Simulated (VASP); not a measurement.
# LuVO4 (I4_1/a) in VASP: single point with PBEsol

Aim: the single point of LuVO4 with PBEsol.

Everything below comes from runs of VASP 6.6.1. Logs are shortened: lines on timing, memory, paths and dates and some standing lists are left out, and cuts for length are marked.

### 1 Starting point

The structure is tetragonal, space group I4_1/a (No. 88). Conventional cell: a = 4.841 Å, b = 4.841 Å, c = 10.573 Å, α = 90.00°, β = 90.00°, γ = 90.00°. Around Lu (site symmetry -4) lie 8 O at 2.22 to 2.25 Å. V (site symmetry -4) has 4 O at 1.71 Å as nearest neighbours. Around O (site symmetry 1) lie 1 V at 1.71 Å.

Measurements of this composition are mostly on another form, of space group No. 141.

### 2 Single point, PBEsol

INCAR reads:

```
ALGO = Normal
EDIFF = 1E-6
ENCUT = 520
GGA = PS
ISIF = 2
ISMEAR = 0
LASPH = T
LCHARG = F
LREAL = F
LWAVE = F
NBANDS = 74
NELM = 100
PREC = Accurate
SIGMA = 0.01
```

KPOINTS reads:

```
k-points
0
Gamma
  8 8 8
```

POSCAR reads:

```
LuVO4
1.0
   -2.4204012777      2.4204012777      5.2864998143
    2.4204012777     -2.4204012777      5.2864998143
    2.4204012777      2.4204012777     -5.2864998143
Lu V O
2 2 8
Direct
    0.5000000000      0.5000000000      0.0000000000
    0.2500000000      0.7500000000      0.5000000000
    0.0000000000      0.0000000000      0.0000000000
    0.7500000000      0.2500000000      0.5000000000
    0.9267506084      0.8290215861      0.5864873995
    0.5790215861      0.4925341866      0.4022709777
    0.0902632089      0.1767506084      0.5977290223
    0.2425341866      0.3402632089      0.4135126005
    0.5074658134      0.9097367911      0.0864873995
    0.6597367911      0.0732493916      0.9022709777
    0.1709784139      0.7574658134      0.0977290223
    0.8232493916      0.4209784139      0.9135126005
```

Potentials or basis: VASP PAW PBE potentials, release 64 (Lu, V_sv, O).

The run is started by

```console
$ cat potpaw_PBE.64/Lu/POTCAR potpaw_PBE.64/V_sv/POTCAR potpaw_PBE.64/O/POTCAR > POTCAR
$ mpirun -np 1 vasp_std > vasp.out
```

OUTCAR:

```text
EDIFF = 1E-6
   ENCUT = 520
   GGA = PS
   ISIF = 2
   ISMEAR = 0
   LASPH = T
   LREAL = F
   NELM = 100
   PREC = Accurate

 ion  position               nearest neighbor table
   1  0.500  0.500  0.000-   5 2.22  10 2.22   8 2.22  11 2.22   9 2.25  12 2.25   7 2.25   6 2.25
                             2 3.58   2 3.58   2 3.58   2 3.58
   2  0.250  0.750  0.500-   9 2.22   7 2.22  12 2.22   6 2.22   8 2.25  10 2.25   5 2.25  11 2.25
                             1 3.58   1 3.58   1 3.58   1 3.58
   3  0.000  0.000  0.000-  10 1.71  11 1.71   5 1.71   8 1.71
   4  0.750  0.250  0.500-   6 1.71   7 1.71   9 1.71  12 1.71
   5  0.927  0.829  0.586-   3 1.71   1 2.22   2 2.25
   6  0.579  0.493  0.402-   4 1.71   2 2.22   1 2.25
   7  0.090  0.177  0.598-   4 1.71   2 2.22   1 2.25
   8  0.243  0.340  0.414-   3 1.71   1 2.22   2 2.25
   9  0.507  0.910  0.086-   4 1.71   2 2.22   1 2.25
  10  0.660  0.073  0.902-   3 1.71   1 2.22   2 2.25
  11  0.171  0.757  0.098-   3 1.71   1 2.22   2 2.25
  12  0.823  0.421  0.914-   4 1.71   2 2.22   1 2.25

  LATTYP: Found a body centered tetragonal cell.
 ALAT       =     4.8408025554
 C/A-ratio  =     2.1841418871

  Lattice vectors:

 A1 = (  -2.4204012777,   2.4204012777,   5.2864998143)
 A2 = (   2.4204012777,  -2.4204012777,   5.2864998143)
 A3 = (   2.4204012777,   2.4204012777,  -5.2864998143)

Analysis of symmetry for initial positions (statically):
=====================================================================
 Subroutine PRICEL returns:
 Original cell was already a primitive cell.

 Routine SETGRP: Setting up the symmetry group for a
 body centered tetragonal supercell.

 Subroutine GETGRP returns: Found  8 space group operations
 (whereof  4 operations were pure point group operations)
 out of a pool of 16 trial point group operations.

The static configuration has the point symmetry S_4 .
 The point group associated with its full space group is C_4h.

Analysis of symmetry for dynamics (positions and initial velocities):
=====================================================================
 Subroutine PRICEL returns:
 Original cell was already a primitive cell.

 Routine SETGRP: Setting up the symmetry group for a
 body centered tetragonal supercell.

 Subroutine GETGRP returns: Found  8 space group operations
 (whereof  4 operations were pure point group operations)
 out of a pool of 16 trial point group operations.

The dynamic configuration has the point symmetry S_4 .
 The point group associated with its full space group is C_4h.

 Subroutine INISYM returns: Found  8 space group operations
 (whereof  4 operations are pure point group operations),
 and found     1 'primitive' translations

----------------------------------------------------------------------------------------

                                     Primitive cell

  volume of cell :     123.8805

  direct lattice vectors                    reciprocal lattice vectors
    -2.420401278  2.420401278  5.286499814     0.000000000  0.206577316  0.094580539
     2.420401278 -2.420401278  5.286499814     0.206577316  0.000000000  0.094580539
     2.420401278  2.420401278 -5.286499814     0.206577316  0.206577316  0.000000000

  length of vectors
     6.297917511  6.297917511  6.297917511     0.227199617  0.227199617  0.292144442

  position of ions in fractional coordinates (direct lattice)
     0.500000000  0.500000000  0.000000000
     0.250000000  0.750000000  0.500000000
     0.000000000  0.000000000  0.000000000
     0.750000000  0.250000000  0.500000000
     0.926750608  0.829021586  0.586487400
     0.579021586  0.492534187  0.402270978
     0.090263209  0.176750608  0.597729022
     0.242534187  0.340263209  0.413512600
     0.507465813  0.909736791  0.086487400
     0.659736791  0.073249392  0.902270978
     0.170978414  0.757465813  0.097729022
     0.823249392  0.420978414  0.913512600

  ion indices of the primitive-cell ions
   primitive index   ion index
                 1           1
                 2           2
                 3           3
                 4           4
                 5           5
                 6           6
                 7           7
                 8           8
                 9           9
                10          10
                11          11
                12          12

----------------------------------------------------------------------------------------

 KPOINTS: k-points

Automatic generation of k-mesh.
 Grid dimensions read from file:
 generate k-points for:    8    8    8

 Generating k-lattice:

  Cartesian coordinates                     Fractional coordinates (reciprocal lattice)
     0.000000000  0.025822165  0.011822567     0.125000000  0.000000000  0.000000000
     0.025822165  0.000000000  0.011822567     0.000000000  0.125000000  0.000000000
     0.025822165  0.025822165  0.000000000     0.000000000  0.000000000  0.125000000

  Length of vectors
     0.028399952  0.028399952  0.036518055

  Shift w.r.t. Gamma in fractional coordinates (k-lattice)
     0.000000000  0.000000000  0.000000000

 Subroutine IBZKPT returns following result:
 ===========================================

 Found     78 irreducible k-points:

 Following reciprocal coordinates:
            Coordinates               Weight
  0.000000  0.000000  0.000000      1.000000
  0.125000  0.000000  0.000000      8.000000
  0.250000  0.000000  0.000000      8.000000
  0.375000  0.000000  0.000000      8.000000
  0.500000  0.000000  0.000000      4.000000
  0.125000  0.125000  0.000000      8.000000
[... 16 lines left out ...]
 -0.375000  0.250000 -0.000000      8.000000
  0.375000 -0.250000 -0.125000      8.000000
 [... further k-points ...]
   k-points           NKPTS =     78   k-points in BZ     NKDIM =     78   number of bands    NBANDS=     74
   number of dos      NEDOS =    301   number of ions     NIONS =     12
   total plane-waves  NPLWV = 110592
   dimension x,y,z NGX =    48 NGY =   48 NGZ =   48
   dimension x,y,z NGXF=    96 NGYF=   96 NGZF=   96
   ions per type =               2   2   8
   NGX,Y,Z   is equivalent  to a cutoff of  12.67, 12.67, 12.67 a.u.
   NGXF,Y,Z  is equivalent  to a cutoff of  25.34, 25.34, 25.34 a.u.
 SYSTEM =  unknown system
   PREC   = accura    normal or accurate (medium, high low for compatibility)
   ISTART =      0    job   : 0-new  1-cont  2-samecut
   ICHARG =      2    charge: 1-file 2-atom 10-const
   ISPIN  =      1    spin polarized calculation?
   LNONCOLLINEAR =      F non collinear calculations
   LSORBIT =      F    spin-orbit coupling
   LASPH  =      T    aspherical Exc in radial PAW
   ENCUT  =  520.0 eV  38.22 Ry    6.18 a.u.  11.71 11.71 11.71*2*pi/ulx,y,z
   NELM   =    100;   NELMIN=  2; NELMDL= -5     # of ELM steps
   EDIFF  = 0.1E-05   stopping-criterion for ELM
   LREAL  =      F    real-space projection
   EDIFFG = 0.1E-04   stopping-criterion for IOM
   NSW    =      0    number of steps for IOM
   IBRION =     -1    ionic relax: 0-MD 1-quasi-New 2-CG
   NFREE  =      0    steps in history (QN), initial steepest desc. (CG)
   ISIF   =      2    stress and relaxation
   ISYM   =      2    0-nonsym 1-usesym 2-fastsym
   POTIM  = 0.5000    time-step for ionic-motion
   TEBEG  =    0.0;   TEEND  =   0.0 temperature during run
   PSTRESS=    0.0 pullay stress
   NELECT =     124.0000    total number of electrons
   NUPDOWN=      -1.0000    fix difference up-down
   EMIN   =  10.00;   EMAX   =-10.00  energy-range for DOS
   EFERMI =   0.00;   METHOD = LEGACY
   ISMEAR =     0;   SIGMA  =   0.01  broadening in eV -4-tet -1-fermi 0-gaus
   EFERMI_NEDOS =   21; number of points for ismear=-14 and -15
   IALGO  =     38    algorithm
   IMIX   =      4    mixing-type and parameters
     AMIX     =   0.40;   BMIX     =  1.00
     AMIX_MAG =   1.60;   BMIX_MAG =  1.00
  volume/ion in A,a.u.               =      10.32        69.67
  Fermi-wavevector in a.u.,A,eV,Ry     =   1.637625  3.094662 36.488308  2.681815
  Thomas-Fermi vector in A             =   2.728733
   LORBIT       =      0    0 simple, 1 ext, 2 COOP (PROOUT), +10 PAW based schemes
   GGA     = PS    functional components
   LHFCALC =     F    Hartree Fock is set to
   AEXX    =    0.0000 exact exchange contribution
   IVDW    =     0    specifies the selected vdW correction
   LEPSILON=     F    determine dielectric tensor
   LRPA    =     F    only Hartree local field effects (RPA)
 non-spin polarized calculation
 Gauss-broadening in eV      SIGMA  =   0.01
  energy-cutoff  :      520.00
  volume of cell :      123.88
 maximum number of plane-waves:      3360
   NGX = 23   NGY = 23   NGZ = 23

 number of electron     124.0000009 magnetization

 Free energy of the ion-electron system (eV)
  ---------------------------------------------------
  ext. energy  EPLUGINS =         0.00000000
  ---------------------------------------------------
  free energy    TOTEN  =      -106.27327412 eV

  energy without entropy =     -106.27327412  energy(sigma->0) =     -106.27327412

 E-fermi :   3.4665     XC(G=0): -12.3824

 val. band max:        3.3149012159   @ k =   0.0000   0.0000   0.0000
 cond. band min:       5.8615342110   @ k =   0.0000   0.0000   0.0000
 fundamental gap:      2.5466329950
 Fermi energy:         3.4664669072

 k-point     1 :       0.0000    0.0000    0.0000
  band No.  band energies     occupation
      1     -60.5426      2.00000
      2     -60.5397      2.00000
      3     -49.6622      2.00000
      4     -49.6452      2.00000
      5     -34.6420      2.00000
      6     -34.6420      2.00000
[... 66 lines left out ...]
     73      10.3419      0.00000
     74      10.4013      0.00000

 k-point     2 :       0.1250    0.0000    0.0000
  band No.  band energies     occupation
      1     -60.5425      2.00000
      2     -60.5397      2.00000
      3     -49.6617      2.00000
      4     -49.6456      2.00000
      5     -34.6426      2.00000
      6     -34.6423      2.00000
[... 66 lines left out ...]
     73      10.4654      0.00000
     74      10.5514      0.00000

 k-point     3 :       0.2500    0.0000    0.0000
  band No.  band energies     occupation
      1     -60.5423      2.00000
      2     -60.5400      2.00000
      3     -49.6604      2.00000
      4     -49.6469      2.00000
      5     -34.6436      2.00000
      6     -34.6430      2.00000
[... 1606 lines left out ...]
     73      10.6071      0.00000
     74      10.7501      0.00000

 k-point    24 :       0.3750   -0.2500   -0.1250
  band No.  band energies     occupation
      1     -60.5419      2.00000
      2     -60.5403      2.00000
      3     -49.6581      2.00000
      4     -49.6490      2.00000
      5     -34.6441      2.00000
      6     -34.6430      2.00000
[... 66 lines left out ...]
     73      10.6833      0.00000
     74      10.7848      0.00000

 [... further k-points ...]

------------------------ aborting loop because EDIFF is reached ----------------------------------------

  FORCE on cell =-STRESS in cart. coord.  units (eV):
  Direction    XX          YY          ZZ          XY          YZ          ZX
  --------------------------------------------------------------------------------------
  -------------------------------------------------------------------------------------
  Total       13.0844872     13.0844872     12.9687103      0.0000007      0.0000000      0.0000000
  in kB      169.2249246    169.2249246    167.7275537      0.0000085      0.0000000      0.0000000
  external PRESSURE =     168.7258010 kB  Pullay stress =       0.0000000 kB

 VOLUME and BASIS-vectors are now :
 -----------------------------------------------------------------------------
  energy-cutoff  :      520.00
  volume of cell :      123.88
      direct lattice vectors                 reciprocal lattice vectors
    -2.420401278  2.420401278  5.286499814     0.000000000  0.206577316  0.094580539
     2.420401278 -2.420401278  5.286499814     0.206577316  0.000000000  0.094580539
     2.420401278  2.420401278 -5.286499814     0.206577316  0.206577316  0.000000000

 POSITION                                       TOTAL-FORCE (eV/Angst)
 -----------------------------------------------------------------------------------
      0.00000      0.00000      5.28650         0.000000      0.000000      0.000000
      2.42040      0.00000      2.64325         0.000000      0.000000      0.000000
      0.00000      0.00000      0.00000         0.000000      0.000000      0.000000
      0.00000      2.42040      2.64325         0.000000      0.000000      0.000000
      1.18299      1.65608      6.18142        -0.049662     -0.038789      0.056501
      0.76432      1.18299      3.53817         0.038789     -0.049662      0.056501
      1.65608      1.23741     -1.74833        -0.038789      0.049662      0.056501
      1.23741      0.76432      0.89492         0.049662      0.038789      0.056501
      1.18299     -0.76432      7.03483        -0.049662     -0.038789     -0.056501
      0.76432      3.60339     -0.89492         0.038789     -0.049662     -0.056501
      1.65608     -1.18299      4.39158        -0.038789      0.049662     -0.056501
      1.23741      3.18472      1.74833         0.049662      0.038789     -0.056501
 -----------------------------------------------------------------------------------
    total drift:                                0.000000     -0.000000      0.000000

  FREE ENERGIE OF THE ION-ELECTRON SYSTEM (eV)
  ---------------------------------------------------
  free  energy   TOTEN  =      -106.2732741165 eV

  energy  without entropy=     -106.2732741165  energy(sigma->0) =     -106.27327412
```

Run time: 36 min. Hardware: 1 thread of AMD EPYC 7R43 (Zen 3), shared host; peak memory 0.68 GiB.

What came out:

```
Free energy            : -106.2733 eV
Pressure               : 16.9 GPa
Largest force          : 0.085 eV/Å
Band gap on the k mesh : 2.55 eV, direct
```

Forces on the atoms (eV/Å):
```
Lu   0.000  0.000  0.000
Lu   0.000  0.000  0.000
V    0.000  0.000  0.000
V    0.000  0.000  0.000
O   -0.050 -0.039  0.057
O    0.039 -0.050  0.057
O   -0.039  0.050  0.057
O    0.050  0.039  0.057
O   -0.050 -0.039 -0.057
O    0.039 -0.050 -0.057
O   -0.039  0.050 -0.057
O    0.050  0.039 -0.057
```

Levels at points of the mesh, in eV from the valence-band top:
| k point | band 58 | band 59 | band 60 | band 61 | band 62 | band 63 | band 64 | band 65 | band 66 | band 67 |
| --- | --- | --- | --- | --- | --- | --- | --- | --- | --- | --- |
| (0.00, 0.00, 0.00) | -1.11 | -0.66 | -0.36 | 0.00 | 0.00 | 2.55 | 3.00 | 3.19 | 3.40 | 4.35 |
| (0.50, 0.00, 0.00) | -0.84 | -0.71 | -0.66 | -0.45 | -0.35 | 3.05 | 3.12 | 3.23 | 3.47 | 4.25 |
| (0.50, 0.50, 0.00) | -1.07 | -0.66 | -0.66 | -0.38 | -0.38 | 2.80 | 2.80 | 3.51 | 3.51 | 4.23 |
| (0.50, 0.50, 0.50) | -0.61 | -0.54 | -0.54 | -0.06 | -0.06 | 2.71 | 2.71 | 3.08 | 3.08 | 4.13 |

Caveat: so large a pressure means that the cell lies far from this level's equilibrium, or that cutoff or potentials fall short; the potentials were made for another functional, which shifts forces and pressure; spin-orbit coupling is left out, which moves the levels of the heavy elements. A k mesh can miss the band edges.
